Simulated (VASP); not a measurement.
# Mo3Pt (Pm-3n) in VASP: a series of runs

Runs on Mo3Pt. Level: r2SCAN. Tasks: relaxation of cell and atoms, single point.

Program: VASP 6.6.1. These are calculated values, not measurements. Logs are shortened: lines on timing, memory, paths and dates and some standing lists are left out, and cuts for length are marked.

### Step 1. The cell of the first run

It takes space group Pm-3n (No. 223, cubic). The conventional cell has a = 4.987 Å, b = 4.987 Å, c = 4.987 Å, α = 90.00°, β = 90.00°, γ = 90.00°. Within 3.3 Å of Mo (site symmetry -4m2) lie 10 Mo at 2.49 to 3.05 Å and 4 Pt at 2.79 Å. Within 3.7 Å of Pt (site symmetry m-3) lie 12 Mo at 2.79 Å.

### Step 2. Relaxation of cell and atoms, r2SCAN

File POSCAR:

```
Mo3Pt
1.0
    4.9870000000      0.0000000000      0.0000000000
    0.0000000000      4.9870000000      0.0000000000
    0.0000000000      0.0000000000      4.9870000000
Mo Pt
6 2
Direct
    0.2500000000      0.0000000000      0.5000000000
    0.5000000000      0.7500000000      0.0000000000
    0.7500000000      0.0000000000      0.5000000000
    0.5000000000      0.2500000000      0.0000000000
    0.0000000000      0.5000000000      0.7500000000
    0.0000000000      0.5000000000      0.2500000000
    0.0000000000      0.0000000000      0.0000000000
    0.5000000000      0.5000000000      0.5000000000
```

File INCAR.step1:

```
SYSTEM = Mo3Pt
PREC = Accurate
ENCUT = 600
ISMEAR = -1
SIGMA = 0.1
LREAL = .False.
LASPH = .True.
NELM = 80
GGA = PE
ALGO = Normal
EDIFF = 1E-4
LWAVE = .True.
LCHARG = .False.
KPAR = 4
```

File INCAR.step2:

```
SYSTEM = Mo3Pt
PREC = Accurate
ENCUT = 600
EDIFF = 1E-6
ISMEAR = -1
SIGMA = 0.1
LREAL = .False.
LASPH = .True.
NELM = 80
ALGO = Normal
ISIF = 3
LWAVE = .False.
LCHARG = .False.
METAGGA = R2SCAN
LMIXTAU = .True.
IBRION = 2
NSW = 80
EDIFFG = -0.01
ISTART = 1
KPAR = 4
```

File KPOINTS:

```
regular mesh
0
Gamma
  7 7 7
  0 0 0
```

Potentials or basis: VASP PAW PBE potentials, release 64 (Mo_sv, Pt).

Run with:

```sh
> cat potpaw_PBE.64/Mo_sv/POTCAR potpaw_PBE.64/Pt/POTCAR > POTCAR
> cp INCAR.step1 INCAR
> mpirun -np 4 vasp_std > vasp.out
> cp INCAR.step2 INCAR
> mpirun -np 4 vasp_std > vasp.out
```

OUTCAR:

```text
SYSTEM = Mo3Pt
   PREC = Accurate
   ENCUT = 600
   EDIFF = 1E-6
   ISMEAR = -1
   LREAL = .False.
   LASPH = .True.
   NELM = 80
   ISIF = 3
   METAGGA = R2SCAN
   IBRION = 2
   NSW = 80
   EDIFFG = -0.01
   ISTART = 1

 ion  position               nearest neighbor table
   1  0.250  0.000  0.500-   3 2.49   3 2.49   8 2.79   7 2.79   8 2.79   7 2.79   4 3.05   2 3.05
                             4 3.05   5 3.05   5 3.05   6 3.05   6 3.05   2 3.05
   2  0.500  0.750  0.000-   4 2.49   4 2.49   8 2.79   8 2.79   7 2.79   7 2.79   1 3.05   1 3.05
                             3 3.05   5 3.05   6 3.05   5 3.05   6 3.05   3 3.05
   3  0.750  0.000  0.500-   1 2.49   1 2.49   8 2.79   7 2.79   8 2.79   7 2.79   4 3.05   2 3.05
                             4 3.05   5 3.05   5 3.05   6 3.05   6 3.05   2 3.05
   4  0.500  0.250  0.000-   2 2.49   2 2.49   8 2.79   8 2.79   7 2.79   7 2.79   3 3.05   1 3.05
                             3 3.05   5 3.05   6 3.05   5 3.05   6 3.05   1 3.05
   5  0.000  0.500  0.750-   6 2.49   6 2.49   8 2.79   7 2.79   7 2.79   8 2.79   3 3.05   4 3.05
                             1 3.05   3 3.05   1 3.05   2 3.05   4 3.05   2 3.05
   6  0.000  0.500  0.250-   5 2.49   5 2.49   8 2.79   7 2.79   7 2.79   8 2.79   3 3.05   4 3.05
                             1 3.05   3 3.05   1 3.05   2 3.05   4 3.05   2 3.05
   7  0.000  0.000  0.000-   1 2.79   2 2.79   3 2.79   4 2.79   5 2.79   6 2.79   1 2.79   3 2.79
                             5 2.79   6 2.79   2 2.79   4 2.79
   8  0.500  0.500  0.500-   1 2.79   2 2.79   3 2.79   4 2.79   5 2.79   6 2.79   2 2.79   4 2.79
                             1 2.79   3 2.79   5 2.79   6 2.79

  LATTYP: Found a simple cubic cell.
 ALAT       =     4.9870000000

  Lattice vectors:

 A1 = (   4.9870000000,   0.0000000000,   0.0000000000)
 A2 = (   0.0000000000,   4.9870000000,   0.0000000000)
 A3 = (   0.0000000000,   0.0000000000,   4.9870000000)

Analysis of symmetry for initial positions (statically):
=====================================================================
 Subroutine PRICEL returns:
 Original cell was already a primitive cell.

 Routine SETGRP: Setting up the symmetry group for a
 simple cubic supercell.

 Subroutine GETGRP returns: Found 48 space group operations
 (whereof 24 operations were pure point group operations)
 out of a pool of 48 trial point group operations.

The static configuration has the point symmetry T_h .
 The point group associated with its full space group is O_h .

Analysis of symmetry for dynamics (positions and initial velocities):
=====================================================================
 Subroutine PRICEL returns:
 Original cell was already a primitive cell.

 Routine SETGRP: Setting up the symmetry group for a
 simple cubic supercell.

 Subroutine GETGRP returns: Found 48 space group operations
 (whereof 24 operations were pure point group operations)
 out of a pool of 48 trial point group operations.

The dynamic configuration has the point symmetry T_h .
 The point group associated with its full space group is O_h .

 Subroutine INISYM returns: Found 48 space group operations
 (whereof 24 operations are pure point group operations),
 and found     1 'primitive' translations

----------------------------------------------------------------------------------------

                                     Primitive cell

  volume of cell :     124.0275

  direct lattice vectors                    reciprocal lattice vectors
     4.987000000  0.000000000  0.000000000     0.200521356  0.000000000  0.000000000
     0.000000000  4.987000000  0.000000000     0.000000000  0.200521356  0.000000000
     0.000000000  0.000000000  4.987000000     0.000000000  0.000000000  0.200521356

  length of vectors
     4.987000000  4.987000000  4.987000000     0.200521356  0.200521356  0.200521356

  position of ions in fractional coordinates (direct lattice)
     0.250000000  0.000000000  0.500000000
     0.500000000  0.750000000  0.000000000
     0.750000000  0.000000000  0.500000000
     0.500000000  0.250000000  0.000000000
     0.000000000  0.500000000  0.750000000
     0.000000000  0.500000000  0.250000000
     0.000000000  0.000000000  0.000000000
     0.500000000  0.500000000  0.500000000

  ion indices of the primitive-cell ions
   primitive index   ion index
                 1           1
                 2           2
                 3           3
                 4           4
                 5           5
                 6           6
                 7           7
                 8           8

----------------------------------------------------------------------------------------

 KPOINTS: regular mesh

Automatic generation of k-mesh.
 Grid dimensions read from file:
 generate k-points for:    7    7    7

 Generating k-lattice:

  Cartesian coordinates                     Fractional coordinates (reciprocal lattice)
     0.028645908  0.000000000  0.000000000     0.142857143  0.000000000  0.000000000
     0.000000000  0.028645908  0.000000000     0.000000000  0.142857143  0.000000000
     0.000000000  0.000000000  0.028645908     0.000000000  0.000000000  0.142857143

  Length of vectors
     0.028645908  0.028645908  0.028645908

  Shift w.r.t. Gamma in fractional coordinates (k-lattice)
     0.000000000  0.000000000  0.000000000

 Subroutine IBZKPT returns following result:
 ===========================================

 Found     20 irreducible k-points:

 Following reciprocal coordinates:
            Coordinates               Weight
  0.000000  0.000000  0.000000      1.000000
  0.142857  0.000000  0.000000      6.000000
  0.285714  0.000000  0.000000      6.000000
  0.428571  0.000000  0.000000      6.000000
  0.142857  0.142857  0.000000     12.000000
  0.285714  0.142857  0.000000     24.000000
[... 12 lines left out ...]
  0.428571  0.428571  0.285714     24.000000
  0.428571  0.428571  0.428571      8.000000
   k-points           NKPTS =     20   k-points in BZ     NKDIM =     20   number of bands    NBANDS=     62
   number of dos      NEDOS =    301   number of ions     NIONS =      8
   total plane-waves  NPLWV =  64000
   dimension x,y,z NGX =    40 NGY =   40 NGZ =   40
   dimension x,y,z NGXF=    80 NGYF=   80 NGZF=   80
   ions per type =               6   2
   NGX,Y,Z   is equivalent  to a cutoff of  13.33, 13.33, 13.33 a.u.
   NGXF,Y,Z  is equivalent  to a cutoff of  26.67, 26.67, 26.67 a.u.
 SYSTEM =  Mo3Pt
   PREC   = accura    normal or accurate (medium, high low for compatibility)
   ISTART =      1    job   : 0-new  1-cont  2-samecut
   ICHARG =      0    charge: 1-file 2-atom 10-const
   ISPIN  =      1    spin polarized calculation?
   LNONCOLLINEAR =      F non collinear calculations
   LSORBIT =      F    spin-orbit coupling
   LASPH  =      T    aspherical Exc in radial PAW
   ENCUT  =  600.0 eV  44.10 Ry    6.64 a.u.   9.96  9.96  9.96*2*pi/ulx,y,z
   NELM   =     80;   NELMIN=  2; NELMDL=  0     # of ELM steps
   EDIFF  = 0.1E-05   stopping-criterion for ELM
   LREAL  =      F    real-space projection
   EDIFFG = -.1E-01   stopping-criterion for IOM
   NSW    =     80    number of steps for IOM
   IBRION =      2    ionic relax: 0-MD 1-quasi-New 2-CG
   NFREE  =      1    steps in history (QN), initial steepest desc. (CG)
   ISIF   =      3    stress and relaxation
   ISYM   =      2    0-nonsym 1-usesym 2-fastsym
   POTIM  = 0.5000    time-step for ionic-motion
   TEBEG  =    0.0;   TEEND  =   0.0 temperature during run
   PSTRESS=    0.0 pullay stress
   NELECT =     104.0000    total number of electrons
   NUPDOWN=      -1.0000    fix difference up-down
   EMIN   =  10.00;   EMAX   =-10.00  energy-range for DOS
   EFERMI =   0.00;   METHOD = LEGACY
   ISMEAR =    -1;   SIGMA  =   0.10  broadening in eV -4-tet -1-fermi 0-gaus
   EFERMI_NEDOS =   21; number of points for ismear=-14 and -15
   IALGO  =     38    algorithm
   IMIX   =      4    mixing-type and parameters
     AMIX     =   0.40;   BMIX     =  1.00
     AMIX_MAG =   1.60;   BMIX_MAG =  1.00
  volume/ion in A,a.u.               =      15.50       104.62
  Fermi-wavevector in a.u.,A,eV,Ry     =   1.543760  2.917284 32.425354  2.383196
  Thomas-Fermi vector in A             =   2.649378
   LORBIT       =      0    0 simple, 1 ext, 2 COOP (PROOUT), +10 PAW based schemes
   METAGGA = R2SCAN    functional components
   LHFCALC =     F    Hartree Fock is set to
   AEXX    =    0.0000 exact exchange contribution
   IVDW    =     0    specifies the selected vdW correction
   LEPSILON=     F    determine dielectric tensor
   LRPA    =     F    only Hartree local field effects (RPA)
 conjugate gradient relaxation of ions
 non-spin polarized calculation
  energy-cutoff  :      600.00
  volume of cell :      124.03
 maximum number of plane-waves:      4164
 NGX is ok and might be reduce to    40
   NGX = 19   NGY = 19   NGZ = 19

--------------------------------------- Ionic step        1  -------------------------------------------

 number of electron     104.0000022 magnetization

 Free energy of the ion-electron system (eV)
  ---------------------------------------------------
  ext. energy  EPLUGINS =         0.00000000
  ---------------------------------------------------
  free energy    TOTEN  =      -260.46547570 eV

  energy without entropy =     -260.23294794  energy(sigma->0) =     -260.34921182

------------------------ aborting loop because EDIFF is reached ----------------------------------------

  FORCE on cell =-STRESS in cart. coord.  units (eV):
  Direction    XX          YY          ZZ          XY          YZ          ZX
  --------------------------------------------------------------------------------------
  -------------------------------------------------------------------------------------
  Total        0.5544438      0.5544438      0.5544438      0.0000000      0.0000000     -0.0000000
  in kB        7.1622592      7.1622592      7.1622592      0.0000000      0.0000000     -0.0000000
  external PRESSURE =       7.1622592 kB  Pullay stress =       0.0000000 kB
[... 69 lines left out ...]
  energy  without entropy=     -260.2234637885  energy(sigma->0) =     -260.34174102

--------------------------------------- Ionic step        3  -------------------------------------------

 number of electron     104.0000025 magnetization

 Free energy of the ion-electron system (eV)
  ---------------------------------------------------
  ext. energy  EPLUGINS =         0.00000000
  ---------------------------------------------------
  free energy    TOTEN  =      -260.46616174 eV

  energy without entropy =     -260.23263328  energy(sigma->0) =     -260.34939751

 E-fermi :  12.1115     XC(G=0): -14.6302

 val. band max:       12.1064642349   @ k =   0.2857   0.1429   0.1429
 cond. band min:      12.1267863222   @ k =   0.4286   0.4286   0.4286
 fundamental gap:      0.0203220874
 Fermi energy:        12.1115101984

 k-point     1 :       0.0000    0.0000    0.0000
  band No.  band energies     occupation
      1     -50.9859      2.00000
      2     -50.8885      2.00000
      3     -50.8885      2.00000
      4     -50.5974      2.00000
      5     -50.5974      2.00000
      6     -50.5974      2.00000
[... 1324 lines left out ...]
  FREE ENERGIE OF THE ION-ELECTRON SYSTEM (eV)
  ---------------------------------------------------
  free  energy   TOTEN  =      -260.4661617378 eV

  energy  without entropy=     -260.2326332787  energy(sigma->0) =     -260.34939751

 reached required accuracy - stopping structural energy minimisation
```

Run time: 6.3 min. Hardware: 4 MPI ranks of Intel Xeon Platinum 8488C (Sapphire Rapids), shared host; peak memory 0.36 GiB.

Results:

```
Free energy                           : -260.4662 eV
Relaxed volume                        : 15.54 Å³/atom
Relaxed cell                          : a = 4.991 Å, b = 4.991 Å, c = 4.991 Å, α = 90.00°, β = 90.00°, γ = 90.00°
Space group after relaxing (to 0.1 Å) : Pm-3n (No. 223)
Energy gained by relaxing             : 0.1 meV/atom
Ionic steps                           : 3
Pressure after relaxing               : 0.0 GPa
Band gap on the k mesh                : zero (bands 52 and 53 overlap by 1.02 eV)
```

Step by step:
```csv
step,energy change (eV),largest force (eV/Å),pressure (GPa),volume (Å³)
1,0.0000,0.0000,0.72,124.03
2,0.0055,0.0000,-2.07,125.28
3,-0.0007,0.0000,0.01,124.34
```

Final structure:
```
CELL_PARAMETERS angstrom
4.99116 0.00000 0.00000
0.00000 4.99116 0.00000
0.00000 0.00000 4.99116
ATOMIC_POSITIONS crystal
Mo 0.25000 0.00000 0.50000
Mo 0.50000 0.75000 0.00000
Mo 0.75000 0.00000 0.50000
Mo 0.50000 0.25000 0.00000
Mo 0.00000 0.50000 0.75000
Mo 0.00000 0.50000 0.25000
Pt 0.00000 0.00000 0.00000
Pt 0.50000 0.50000 0.50000
```

Caveat: the PAW data sets were made with another functional, which shifts forces and pressure a little; spin-orbit coupling is left out, which moves the levels of the heavy elements.

### Step 3. Single point, r2SCAN

This run uses another cell than the first one, of 14.56 Å³/atom.

Changes to POSCAR since step 2:

```diff
@@ -2,5 +2,5 @@
 1.0
-    4.9870000000      0.0000000000      0.0000000000
-    0.0000000000      4.9870000000      0.0000000000
-    0.0000000000      0.0000000000      4.9870000000
+    4.8836577500      0.0000000000      0.0000000000
+    0.0000000000      4.8836577500      0.0000000000
+    0.0000000000      0.0000000000      4.8836577500
 Mo Pt
```

File INCAR.step1:

```
PREC = Accurate ; ENCUT = 520
ISMEAR = -1 ; SIGMA = 0.1
LREAL = False ; LASPH = True
NELM = 60 ; NBANDS = 62
GGA = PE ; ALGO = Normal
EDIFF = 1E-4 ; LWAVE = True
LCHARG = False
```

File INCAR.step2:

```
PREC = Accurate ; ENCUT = 520
EDIFF = 1E-6 ; ISMEAR = -1
SIGMA = 0.1 ; LREAL = False
LASPH = True ; NELM = 60
ALGO = Normal ; ISIF = 2
LWAVE = False ; LCHARG = True
METAGGA = R2SCAN ; LMIXTAU = True
LELF = True ; LVHAR = True
NBANDS = 62 ; ISTART = 1
```

File KPOINTS:

```
regular mesh
0
Gamma
  7 7 7
```

Potentials or basis: VASP PAW PBE potentials, release 64 (Mo_sv, Pt).

Run with:

```sh
> cat potpaw_PBE.64/Mo_sv/POTCAR potpaw_PBE.64/Pt/POTCAR > POTCAR
> cp INCAR.step1 INCAR
> mpirun -np 1 vasp_std > vasp.out
> cp INCAR.step2 INCAR
> mpirun -np 1 vasp_std > vasp.out
```

Run time: 11 min. Hardware: 1 thread of Intel Xeon 8259CL, shared host; peak memory 0.28 GiB.

Results (log left out):

```yaml
Free_energy: -259.9834 eV
Pressure: 21.4 GPa
Band_gap_on_the_k_mesh: zero (bands 52 and 53 overlap by 1.21 eV)
```

Levels at points of the mesh, in eV from the Fermi level:
| k point | band 49 | band 50 | band 51 | band 52 | band 53 | band 54 | band 55 | band 56 |
| --- | --- | --- | --- | --- | --- | --- | --- | --- |
| (0.00, 0.00, 0.00) | -1.55 | -0.24 | -0.24 | -0.02 | -0.02 | -0.02 | 1.46 | 1.46 |

Caveat: the cell stands under pressure; the PAW data sets were made with another functional, which shifts forces and pressure a little; spin-orbit coupling is left out, which moves the levels of the heavy elements.

### Step 4. Single point, r2SCAN

This run uses another cell than the first one, of 14.87 Å³/atom.

Changes to POSCAR since step 3:

```diff
@@ -2,5 +2,5 @@
 1.0
-    4.8836577500      0.0000000000      0.0000000000
-    0.0000000000      4.8836577500      0.0000000000
-    0.0000000000      0.0000000000      4.8836577500
+    4.9180508400      0.0000000000      0.0000000000
+    0.0000000000      4.9180508400      0.0000000000
+    0.0000000000      0.0000000000      4.9180508400
 Mo Pt
```

File INCAR.step1:

```
SYSTEM = Mo3Pt
PREC = Accurate
ENCUT = 520
ISMEAR = -1
SIGMA = 0.1
LREAL = .FALSE.
LASPH = .TRUE.
NELM = 100
NBANDS = 62
GGA = PE
ALGO = Normal
EDIFF = 1E-4
LWAVE = .TRUE.
LCHARG = .FALSE.
```

File INCAR.step2:

```
SYSTEM = Mo3Pt
PREC = Accurate
ENCUT = 520
EDIFF = 1E-7
ISMEAR = -1
SIGMA = 0.1
LREAL = .FALSE.
LASPH = .TRUE.
NELM = 100
ALGO = Normal
ISIF = 2
LWAVE = .FALSE.
LCHARG = .FALSE.
METAGGA = R2SCAN
LMIXTAU = .TRUE.
NBANDS = 62
ISTART = 1
```

File KPOINTS:

```
Automatic mesh
0
G
  7 7 7
  0 0 0
```

Run with:

```sh
> cat potpaw_PBE.64/Mo_sv/POTCAR potpaw_PBE.64/Pt/POTCAR > POTCAR
> cp INCAR.step1 INCAR
> mpirun -np 1 vasp_std > vasp.out
> cp INCAR.step2 INCAR
> mpirun -np 1 vasp_std > vasp.out
```

Run time: 14 min. Hardware: 1 thread of Intel Xeon 8259CL, shared host; peak memory 0.32 GiB.

The run converged. Its results:

| Property | Result |
| --- | --- |
| Free energy | -260.2556 eV |
| Pressure | 13.8 GPa |
| Band gap on the k mesh | zero (bands 52 and 53 overlap by 1.14 eV) |

Levels at points of the mesh, in eV from the Fermi level:
```
           k point  band 48  band 49  band 50  band 51  band 52  band 53  band 54  band 55  band 56  band 57
(0.00, 0.00, 0.00)    -1.55    -1.55    -0.24    -0.24    -0.02    -0.02    -0.02     1.43     1.43     1.43
```

Caveat: the cell stands under pressure; the PAW data sets were made with another functional, which shifts forces and pressure a little; spin-orbit coupling is left out, which moves the levels of the heavy elements.

(Continued in part 2 of 2.)

The gap in the log of VASP goes by the Fermi energy; the results here count the filled bands.